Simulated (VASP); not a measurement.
# CsLaCdTe3 (Cmcm) in VASP: a series of runs, part 2 of 2

VASP 6.6.1. The steps go on from the part before.

## 3. Single point, r2SCAN

This run uses another cell than the first one, of 41.05 Å³/atom.

The input, POSCAR:

```
CsLaCdTe3
1.0
    2.3498779200     -8.5204256700      0.0000000000
    2.3498779200      8.5204256700      0.0000000000
    0.0000000000      0.0000000000     12.3001538000
Cs La Cd Te
2 2 2 6
Direct
    0.2524954300      0.7475045700      0.2500000000
    0.7475045700      0.2524954300      0.7500000000
    0.0000000000      0.0000000000      0.5000000000
    0.0000000000      0.0000000000      0.0000000000
    0.5369398200      0.4630601800      0.2500000000
    0.4630601800      0.5369398200      0.7500000000
    0.9354383300      0.0645616700      0.2500000000
    0.0645616700      0.9354383300      0.7500000000
    0.6252653100      0.3747346900      0.4430157000
    0.3747346900      0.6252653100      0.9430157000
    0.3747346900      0.6252653100      0.5569843000
    0.6252653100      0.3747346900      0.0569843000
```

The input, INCAR.step1:

```
SYSTEM = CsLaCdTe3
  ALGO = Normal
  EDIFF = 1E-5
  ENCUT = 550
  GGA = PE
  GGA_COMPAT = .False.
  ISMEAR = -1
  KPAR = 4
  LASPH = .True.
  LCHARG = .False.
  LMAXMIX = 6
  LREAL = .False.
  LWAVE = .True.
  NBANDS = 62
  NELM = 200
  PREC = Accurate
  SIGMA = 0.02
```

The input, INCAR.step2:

```
SYSTEM = CsLaCdTe3
  ALGO = Normal
  EDIFF = 1E-6
  ENCUT = 550
  GGA_COMPAT = .False.
  ISIF = 2
  ISMEAR = -1
  ISTART = 1
  KPAR = 4
  LASPH = .True.
  LCHARG = .True.
  LMAXMIX = 6
  LMIXTAU = .True.
  LREAL = .False.
  LVHAR = .True.
  LWAVE = .False.
  METAGGA = R2SCAN
  NBANDS = 62
  NELM = 200
  PREC = Accurate
  SIGMA = 0.02
```

The input, KPOINTS:

```
k-points
0
Gamma
  6 6 4
  0 0 0
```

Potentials or basis: VASP PAW PBE potentials, release 64 (Cs_sv, La, Cd, Te).

On the command line:

```sh
cat potpaw_PBE.64/Cs_sv/POTCAR potpaw_PBE.64/La/POTCAR potpaw_PBE.64/Cd/POTCAR potpaw_PBE.64/Te/POTCAR > POTCAR
cp INCAR.step1 INCAR
mpirun -np 4 vasp_std > vasp.out
cp INCAR.step2 INCAR
mpirun -np 4 vasp_std > vasp.out
```

OUTCAR:

```text
SYSTEM = CsLaCdTe3
   EDIFF = 1E-6
   ENCUT = 550
   ISIF = 2
   ISMEAR = -1
   ISTART = 1
   LASPH = .True.
   LREAL = .False.
   METAGGA = R2SCAN
   NELM = 200
   PREC = Accurate

 ion  position               nearest neighbor table
   1  0.252  0.748  0.250-
   2  0.748  0.252  0.750-
   3  0.000  0.000  0.500-   9 3.25  11 3.25   9 3.25  11 3.25   7 3.27   8 3.27
   4  0.000  0.000  0.000-  12 3.25  10 3.25  12 3.25  10 3.25   7 3.27   8 3.27
   5  0.537  0.463  0.250-   9 2.81  12 2.81   7 2.92   7 2.92
   6  0.463  0.537  0.750-  10 2.81  11 2.81   8 2.92   8 2.92
   7  0.935  0.065  0.250-   5 2.92   5 2.92   4 3.27   3 3.27
   8  0.065  0.935  0.750-   6 2.92   6 2.92   4 3.27   3 3.27
   9  0.625  0.375  0.443-   5 2.81   3 3.25   3 3.25
  10  0.375  0.625  0.943-   6 2.81   4 3.25   4 3.25
  11  0.375  0.625  0.557-   6 2.81   3 3.25   3 3.25
  12  0.625  0.375  0.057-   5 2.81   4 3.25   4 3.25

  LATTYP: Found a base centered orthorhombic cell.
 ALAT       =     4.6997558400
 B/A-ratio  =     3.6259014128
 C/A-ratio  =     2.6171899602

  Lattice vectors:

 A1 = (   2.3498779200,  -8.5204256700,   0.0000000000)
 A2 = (   2.3498779200,   8.5204256700,   0.0000000000)
 A3 = (   0.0000000000,   0.0000000000,  12.3001538000)

Analysis of symmetry for initial positions (statically):
=====================================================================
 Subroutine PRICEL returns:
 Original cell was already a primitive cell.

 Routine SETGRP: Setting up the symmetry group for a
 base centered orthorhombic supercell.

 Subroutine GETGRP returns: Found  8 space group operations
 (whereof  4 operations were pure point group operations)
 out of a pool of  8 trial point group operations.

The static configuration has the point symmetry C_2h.
 The point group associated with its full space group is D_2h.

Analysis of symmetry for dynamics (positions and initial velocities):
=====================================================================
 Subroutine PRICEL returns:
 Original cell was already a primitive cell.

 Routine SETGRP: Setting up the symmetry group for a
 base centered orthorhombic supercell.

 Subroutine GETGRP returns: Found  8 space group operations
 (whereof  4 operations were pure point group operations)
 out of a pool of  8 trial point group operations.

The dynamic configuration has the point symmetry C_2h.
 The point group associated with its full space group is D_2h.

 Subroutine INISYM returns: Found  8 space group operations
 (whereof  4 operations are pure point group operations),
 and found     1 'primitive' translations

----------------------------------------------------------------------------------------

                                     Primitive cell

  volume of cell :     492.5464

  direct lattice vectors                    reciprocal lattice vectors
     2.349877920 -8.520425670  0.000000000     0.212777011 -0.058682514  0.000000000
[... 85 lines left out ...]
  0.333333  0.333333  0.250000      4.000000
  0.500000  0.333333  0.250000      8.000000
 [... further k-points ...]
   k-points           NKPTS =     39   k-points in BZ     NKDIM =     39   number of bands    NBANDS=     62
   number of dos      NEDOS =    301   number of ions     NIONS =     12
   total plane-waves  NPLWV = 470400
   dimension x,y,z NGX =    70 NGY =   70 NGZ =   96
   dimension x,y,z NGXF=   140 NGYF=  140 NGZF=  192
   ions per type =               2   2   2   6
   NGX,Y,Z   is equivalent  to a cutoff of  13.17, 13.17, 12.98 a.u.
   NGXF,Y,Z  is equivalent  to a cutoff of  26.33, 26.33, 25.95 a.u.
 SYSTEM =  CsLaCdTe3
   PREC   = accura    normal or accurate (medium, high low for compatibility)
   ISTART =      1    job   : 0-new  1-cont  2-samecut
   ICHARG =      0    charge: 1-file 2-atom 10-const
   ISPIN  =      1    spin polarized calculation?
   LNONCOLLINEAR =      F non collinear calculations
   LSORBIT =      F    spin-orbit coupling
   LASPH  =      T    aspherical Exc in radial PAW
   ENCUT  =  550.0 eV  40.42 Ry    6.36 a.u.  16.90 16.90 23.52*2*pi/ulx,y,z
   NELM   =    200;   NELMIN=  2; NELMDL=  0     # of ELM steps
   EDIFF  = 0.1E-05   stopping-criterion for ELM
   LREAL  =      F    real-space projection
   EDIFFG = 0.1E-04   stopping-criterion for IOM
   NSW    =      0    number of steps for IOM
   IBRION =     -1    ionic relax: 0-MD 1-quasi-New 2-CG
   NFREE  =      0    steps in history (QN), initial steepest desc. (CG)
   ISIF   =      2    stress and relaxation
   ISYM   =      2    0-nonsym 1-usesym 2-fastsym
   POTIM  = 0.5000    time-step for ionic-motion
   TEBEG  =    0.0;   TEEND  =   0.0 temperature during run
   PSTRESS=    0.0 pullay stress
   NELECT =     100.0000    total number of electrons
   NUPDOWN=      -1.0000    fix difference up-down
   EMIN   =  10.00;   EMAX   =-10.00  energy-range for DOS
   EFERMI =   0.00;   METHOD = LEGACY
   ISMEAR =    -1;   SIGMA  =   0.02  broadening in eV -4-tet -1-fermi 0-gaus
   EFERMI_NEDOS =   21; number of points for ismear=-14 and -15
   IALGO  =     38    algorithm
   IMIX   =      4    mixing-type and parameters
     AMIX     =   0.40;   BMIX     =  1.00
     AMIX_MAG =   1.60;   BMIX_MAG =  1.00
  volume/ion in A,a.u.               =      41.05       276.99
  Fermi-wavevector in a.u.,A,eV,Ry     =   0.962186  1.818268 12.596305  0.925802
  Thomas-Fermi vector in A             =   2.091623
   LORBIT       =      0    0 simple, 1 ext, 2 COOP (PROOUT), +10 PAW based schemes
   METAGGA = R2SCAN    functional components
   LHFCALC =     F    Hartree Fock is set to
   AEXX    =    0.0000 exact exchange contribution
   IVDW    =     0    specifies the selected vdW correction
   LEPSILON=     F    determine dielectric tensor
   LRPA    =     F    only Hartree local field effects (RPA)
 non-spin polarized calculation
  energy-cutoff  :      550.00
  volume of cell :      492.55
 maximum number of plane-waves:     14471
 NGX is ok and might be reduce to    70
   NGX = 33   NGY = 33   NGZ = 47

 number of electron      99.9999998 magnetization

 Free energy of the ion-electron system (eV)
  ---------------------------------------------------
  ext. energy  EPLUGINS =         0.00000000
  ---------------------------------------------------
  free energy    TOTEN  =      -318.91175090 eV

  energy without entropy =     -318.91175090  energy(sigma->0) =     -318.91175090

 E-fermi :   2.9618     XC(G=0):  -8.6009

 val. band max:        2.5580584740   @ k =   0.0000   0.0000   0.0000
 cond. band min:       4.7035227604   @ k =   0.0000   0.0000   0.0000
 fundamental gap:      2.1454642865
 Fermi energy:         2.9617681721

 k-point     1 :       0.0000    0.0000    0.0000
  band No.  band energies     occupation
      1     -30.8054      2.00000
      2     -30.8052      2.00000
      3     -19.2867      2.00000
      4     -19.2862      2.00000
      5     -14.2075      2.00000
      6     -14.1604      2.00000
[... 1549 lines left out ...]
     61       5.5954      0.00000
     62       5.6300      0.00000

 [... further k-points ...]

------------------------ aborting loop because EDIFF is reached ----------------------------------------

  FORCE on cell =-STRESS in cart. coord.  units (eV):
  Direction    XX          YY          ZZ          XY          YZ          ZX
  --------------------------------------------------------------------------------------
  -------------------------------------------------------------------------------------
  Total       -0.0499401      0.0386814      0.1224931      0.0000000      0.0000000      0.0000000
  in kB       -0.1624474      0.1258246      0.3984511      0.0000000      0.0000000      0.0000000
  external PRESSURE =       0.1206094 kB  Pullay stress =       0.0000000 kB

 VOLUME and BASIS-vectors are now :
 -----------------------------------------------------------------------------
  energy-cutoff  :      550.00
  volume of cell :      492.55
      direct lattice vectors                 reciprocal lattice vectors
     2.349877920 -8.520425670  0.000000000     0.212777011 -0.058682514  0.000000000
     2.349877920  8.520425670  0.000000000     0.212777011  0.058682514  0.000000000
     0.000000000  0.000000000 12.300153800     0.000000000  0.000000000  0.081299796

 POSITION                                       TOTAL-FORCE (eV/Angst)
 -----------------------------------------------------------------------------------
      2.34988      4.21769      3.07504        -0.000000     -0.001679      0.000000
      2.34988     -4.21769      9.22512        -0.000000      0.001679     -0.000000
      0.00000      0.00000      6.15008        -0.000000     -0.000000      0.000000
      0.00000      0.00000      0.00000         0.000000     -0.000000      0.000000
      2.34988     -0.62949      3.07504        -0.000000      0.002233     -0.000000
      2.34988      0.62949      9.22512        -0.000000     -0.002233      0.000000
      2.34988     -7.42024      3.07504        -0.000000      0.011101     -0.000000
      2.34988      7.42024      9.22512        -0.000000     -0.011101      0.000000
      2.34988     -2.13463      5.44916        -0.000000      0.003190      0.029372
      2.34988      2.13463     11.59924        -0.000000     -0.003190      0.029372
      2.34988      2.13463      6.85099        -0.000000     -0.003190     -0.029372
      2.34988     -2.13463      0.70092        -0.000000      0.003190     -0.029372
 -----------------------------------------------------------------------------------
    total drift:                               -0.000000      0.000000     -0.000000

  FREE ENERGIE OF THE ION-ELECTRON SYSTEM (eV)
  ---------------------------------------------------
  free  energy   TOTEN  =      -318.9117509033 eV

  energy  without entropy=     -318.9117509033  energy(sigma->0) =     -318.91175090
```

It took 1.6 h on 4 MPI ranks of Intel Xeon Platinum 8259CL at 2.50GHz (Skylake/Cascade Lake), shared host; peak memory 1.9 GiB.

Results:

```
Free energy            : -318.9118 eV
Pressure               : 0.0 GPa
Largest force          : 0.030 eV/Å
Band gap on the k mesh : 2.15 eV
```

Forces in eV/Å, atoms in the order of the input:
```
Cs   0.000 -0.002  0.000
Cs   0.000  0.002  0.000
La   0.000  0.000  0.000
La   0.000  0.000  0.000
Cd   0.000  0.002  0.000
Cd   0.000 -0.002  0.000
Te   0.000  0.011  0.000
Te   0.000 -0.011  0.000
Te   0.000  0.003  0.029
Te   0.000 -0.003  0.029
Te   0.000 -0.003 -0.029
Te   0.000  0.003 -0.029
```

Caveat: the PAW data sets were made with another functional, which shifts forces and pressure a little; spin-orbit coupling is left out, which moves the levels of the heavy elements.
